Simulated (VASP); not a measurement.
# Lattice of Co2Si across functionals and dispersion corrections, part 6 of 6

Which functional gives the lattice of Co2Si as experiment finds it, and is a dearer one worth its cost? The start is a cell from a database of measured crystal structures.

VASP 6.6.1, plane waves and PAW; the level of theory is named at each step.

So far. Step 7 (Relaxation with r2SCAN + rVV10): It ends at 10.38 Å³/atom, -4.7 % from the start, with -0.02 GPa left. The conventional cell has a = 4.840, b = 3.700 and c = 6.958 Å. The largest moment is 1.04 μB. Against plain r2SCAN, the dispersion term moves a by -0.3 %, b by -0.2 % and c by -0.1 %. Step 8 (Relaxation with vdW-DF-cx): It ends at 10.34 Å³/atom, -5.1 % from the start, with -0.02 GPa left. The conventional cell has a = 4.824, b = 3.680 and c = 6.988 Å. The largest moment is 0.26 μB.

## 9. Relaxation with BLYP + D3(BJ)

This step: BLYP with D3(BJ), spin-polarised from a ferromagnetic start; plane waves and PAW (Co, Si) (VASP 6.6.1).

BLYP comes from molecular chemistry and underbinds dense solids.

INCAR

```
SYSTEM = Co2Si
PREC = Accurate
ENCUT = 520
EDIFF = 1E-06
NELM = 100
ISMEAR = -1
SIGMA = 0.05
LREAL = .FALSE.
ALGO = Normal
GGA = B5
ALDAX = 1
AGGAX = 1
AGGAC = 1
ALDAC = 0
IVDW = 12
VDW_S6 = 1
VDW_S8 = 2.6996
VDW_A1 = 0.4298
VDW_A2 = 4.2359
NBANDS = 72
ISPIN = 2
MAGMOM = 2 2 2 2 2 2 2 2 0 0 0 0
LASPH = .TRUE.
LMAXMIX = 4
LORBIT = 11
LWAVE = .FALSE.
LCHARG = .FALSE.
KPAR = 8
IBRION = 2
NSW = 60
ISIF = 3
EDIFFG = -0.01
```

POSCAR

```
Co2Si
1.0
    4.9180000000      0.0000000000      0.0000000000
    0.0000000000      3.7380000000      0.0000000000
    0.0000000000      0.0000000000      7.1090000000
Co Si
8 4
Direct
    0.9620000000      0.7500000000      0.2180000000
    0.0380000000      0.2500000000      0.7820000000
    0.5380000000      0.2500000000      0.7180000000
    0.4620000000      0.7500000000      0.2820000000
    0.8260000000      0.7500000000      0.5620000000
    0.1740000000      0.2500000000      0.4380000000
    0.6740000000      0.2500000000      0.0620000000
    0.3260000000      0.7500000000      0.9380000000
    0.2980000000      0.7500000000      0.6110000000
    0.7020000000      0.2500000000      0.3890000000
    0.2020000000      0.2500000000      0.1110000000
    0.7980000000      0.7500000000      0.8890000000
```

KPOINTS

```
Automatic mesh
0
Gamma
6 7 4
0 0 0
```

PAW data sets: Co and Si (PBE family, release 64).

The run is started by

```sh
mpirun -np 8 vasp_std
```

Log:

```text
[banner, memory and clock lines left out]
running    8 mpi-ranks, on    1 nodes
[...]
[... a notice as in an earlier step ...]

 [... a notice as in an earlier step ...]

 LDA part: xc-table for (Slater(with rela. corr.)+VWN5), standard interpolation
 POSCAR, INCAR and KPOINTS ok, starting setup
[...]
entering main loop
       N       E                     dE             d eps       ncg     rms          rms(c)
DAV:   1     0.708773262852E+03    0.70877E+03   -0.35536E+04 13824   0.151E+03
DAV:   2    -0.125348517468E+00   -0.70890E+03   -0.65791E+03 13824   0.344E+02
DAV:   3    -0.754467689107E+02   -0.75321E+02   -0.64761E+02 14616   0.132E+02
DAV:   4    -0.785789677919E+02   -0.31322E+01   -0.30907E+01 16104   0.280E+01
[...]
DAV:  18    -0.703423357807E+02   -0.70754E-05   -0.19823E-05 20144   0.381E-02    0.164E-02
DAV:  19    -0.703423382538E+02   -0.24731E-05   -0.14202E-05 15328   0.302E-02    0.402E-03
DAV:  20    -0.703423390807E+02   -0.82690E-06   -0.44157E-06 13352   0.128E-02
   1 F= -.82951529E+02 E0= -.82906254E+02  d E =-.829515E+02  mag=     2.3367
[... from here on, the cycles between the ionic steps are left out ...]
   2 F= -.82841561E+02 E0= -.82800281E+02  d E =0.109968E+00  mag=     1.2071
   3 F= -.83230511E+02 E0= -.83189167E+02  d E =-.278982E+00  mag=     1.6958
   4 F= -.83230546E+02 E0= -.83189237E+02  d E =-.279018E+00  mag=     1.6874
   5 F= -.83230340E+02 E0= -.83189067E+02  d E =-.278811E+00  mag=     1.6783
   6 F= -.83240959E+02 E0= -.83199715E+02  d E =-.106189E-01  mag=     1.6522
   7 F= -.83245129E+02 E0= -.83203849E+02  d E =-.147886E-01  mag=     1.6229
   8 F= -.83249956E+02 E0= -.83208783E+02  d E =-.482742E-02  mag=     1.6581
   9 F= -.83250062E+02 E0= -.83208903E+02  d E =-.493283E-02  mag=     1.6642
  10 F= -.83251119E+02 E0= -.83210211E+02  d E =-.105721E-02  mag=     1.6582
  11 F= -.83251361E+02 E0= -.83210392E+02  d E =-.129905E-02  mag=     1.6617
  12 F= -.83251942E+02 E0= -.83210984E+02  d E =-.581707E-03  mag=     1.6798
[...]
hard stop encountered!  aborting job ...
[...]
|     The electronic self-consistency was not achieved in the given           |
[...]
soft stop encountered!  aborting job ...
  13 F= -.83252040E+02 E0= -.83211100E+02  d E =-.818799E-01  mag=     1.6840
 deleting file STOPCAR
```

Wall time 11 min (8 MPI ranks of Intel Xeon 6975P-C (Granite Rapids), shared host); peak memory 6 GiB.

The run was stopped at its time limit, by a STOPCAR file.

By then 12 ionic steps had been finished.

More ranks or a longer limit would be the way on, or going on from the last geometry.

## 10. The cells as a table

This step: relaxed cells at several levels; plane waves and PAW (VASP 6.6.1).

This step runs nothing: it gathers the runs above.

Lengths are those of the conventional cell; cost is the wall time of each run, as given at its step, times its ranks, without the set-up around it. Results by level, by row:

```csv
level,volume (Å³/atom),change from the start (%),a (Å),b (Å),c (Å),largest site moment (μB),cost (core minutes)
LDA,10.03,-7.9,4.772,3.642,6.926,0,101
PBEsol,10.25,-5.9,4.808,3.671,6.971,0.28,120
PBE,10.63,-2.4,4.883,3.711,7.04,0.4,91.6
r2SCAN,10.45,-4.1,4.855,3.706,6.968,1.052,303
PBE + D3(BJ),10.28,-5.6,4.813,3.675,6.973,0.317,110
r2SCAN + rVV10,10.38,-4.7,4.84,3.7,6.958,1.041,383
vdW-DF-cx,10.34,-5.1,4.824,3.68,6.988,0.264,141
```

## 11. Summary of results

* volume, LDA: 10.03 Å³/atom
* volume, PBEsol: 10.25 Å³/atom
* volume, PBE: 10.63 Å³/atom
* volume, r2SCAN: 10.45 Å³/atom
* volume, PBE + D3(BJ): 10.28 Å³/atom
* volume, r2SCAN + rVV10: 10.38 Å³/atom
* volume, vdW-DF-cx: 10.34 Å³/atom

In words: For Co2Si the levels give volumes between 10.03 Å³/atom (LDA) and 10.63 Å³/atom (PBE), a spread of 6.0 %, while the cost of the finished runs spans a factor of 4.2. Against the volume of the start, a cell from experiment, PBE comes nearest (-2.4 %) and LDA lies farthest (-7.9 %); thermal expansion is in that cell alone. The costs hold the number of ionic steps as well as the price of the functional. SCAN-type functionals tend to overstate the moments of itinerant magnets. r2SCAN and r2SCAN + rVV10 ended with a moment of the cell far from the others (6.0 and 6.0 against about 1.8 μB), so in another magnetic state, which bears on the volume. Against the listed lengths the levels give a from -3.0 % to -0.7 %, b from -2.6 % to -0.7 % and c from -2.6 % to -1.0 %. LDA ended without moments and the others with them, so the comparison mixes magnetic states. Adding D3(BJ) to PBE changes the volume by -3.3 % (a by -1.4 %, b by -1.0 % and c by -1.0 %). Adding rVV10 to r2SCAN changes the volume by -0.6 % (a by -0.3 %, b by -0.2 % and c by -0.1 %). Pairwise corrections of the D and TS kind ignore the screening in a metal, so they may overbind here. Within 0.02 Å all end in space group Pnma; the runs can't lower the symmetry of the start. Only the typed magnetic starts were tried, so the magnetic ground state may differ and with it the other results. Not obtained: BLYP + D3(BJ), because the run hit its time limit. The largest site moment differs between levels, from 0.00 μB (LDA) to 1.05 μB (r2SCAN); larger moments and larger volumes go together in magnets, so the two can't be judged apart. Each is a single relaxation on the plane waves of the start cell, so larger changes of volume carry a basis-set error that was not tested here. Zero-point and thermal expansion are not included.

[Lines on the potential files, build, host, timing and source positions are cut from VASP's logs without a mark.]

[Logs are printed without paths, hosts, clocks, repeated set-up lines and the standing remarks that a program may print on its own settings, such as how far it seeks lower states.]

[Hosts, paths, dates, database ids (printed as entryN), source tags and the programs' standing remarks are cut or masked in the printed files.]

[A measured line is paired with the nearest computed mode of its activity, which favours agreement.]

[In band tables of VASP the shares of atoms and orbitals are scaled to a sum of 1 inside the atoms' spheres.]
